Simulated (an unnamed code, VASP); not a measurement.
# CsMg3: VASP beside the unnamed code

Contents of INCAR:

```
ALGO = Normal
EDIFF = 1E-7
ENCUT = 520
GGA = PE
ISIF = 2
ISMEAR = -1
LASPH = True
LCHARG = False
LREAL = False
LWAVE = False
NBANDS = 16
NELM = 60
PREC = Accurate
SIGMA = 0.05
```

Contents of KPOINTS:

```
k-points
0
Gamma
  7 6 3
```

Contents of POSCAR:

```
CsMg3
1.0
    3.7526040000      0.0000000000      0.0000000000
    0.0000000000      4.9007570000      0.0000000000
    0.0000000000      0.0000000000      8.4345170000
Cs Mg
1 3
Direct
    0.5000000000      0.0000000000      0.1375930000
    0.5000000000      0.5000000000      0.7490380000
    0.0000000000      0.5000000000      0.4491800000
    0.0000000000      0.0000000000      0.6641890000
```

Contents of input.yaml:

```yaml
crystal:
  lattice:
    - [3.752604, 0.0, 0.0]
    - [0.0, 4.900757, 0.0]
    - [0.0, 0.0, 8.434517]
  atoms:
    - { symbol: Cs, position: [0.5, 0.0, 0.137593] }
    - { symbol: Mg, position: [0.5, 0.5, 0.749038] }
    - { symbol: Mg, position: [0.0, 0.5, 0.44918] }
    - { symbol: Mg, position: [0.0, 0.0, 0.664189] }
hamiltonian:
  xc: pbe
  pseudopotentials: { kind: paw }
kpoints:
  mp_grid: { grid: [7, 6, 3] }
scf:
  occupations: { method: fermi_dirac, width: 0.05 }
output:
  forces: true
  stress: true
  eigenvalues: true
```

The cell comes from a database or a generator and needn't be the stable form of this composition.

Alike in both runs: task single point; functional PBE; k mesh 7 × 6 × 3; occupations fermi-dirac, width 0.05 eV; no spin polarisation.

```csv
,VASP,unnamed code
version,VASP 6.6.1,unnamed code
potentials or method,"VASP PAW PBE potentials, release 64 (Cs_sv, Mg)",unnamed-code PAW
plane-wave cutoff (eV),520,420
valence electrons in the cell,15,39
```

VASP gave:

* gap on the k mesh at the Fermi level (eV): none
* pressure (GPa): 0.0
* largest component of the traceless stress (GPa): 0.63
* rms of the force components (eV/Å): 0.028

Q: Estimate the unnamed code's values.

A: gap on the k mesh at the Fermi level (eV): none; pressure (GPa): 0.0; largest component of the traceless stress (GPa): 0.63; rms of the force components (eV/Å): 0.027.

Atom by atom the forces differ by 0.003 eV/Å (rms over components). A gap of «none» marks a metal or a gap that the smearing closes. The two sets of potentials don't hold the same shells in valence.

The runs have no spin-orbit coupling, so splittings on Cs are missing.

Cost of the runs:

- unnamed code: 9.5 s of wall time on 2 threads of an Intel Xeon at 2.5 GHz (Skylake/Cascade Lake), started by `dft run input.yaml --threads 2 --pin off --max-ram 5120MiB --backend cpu --events-out ev --progress --plain --runs-dir out`.

Each time is that of a single run on a host shared with other jobs, which can slow it. A run may also have computed things that aren't shown. The unnamed code was a development build.
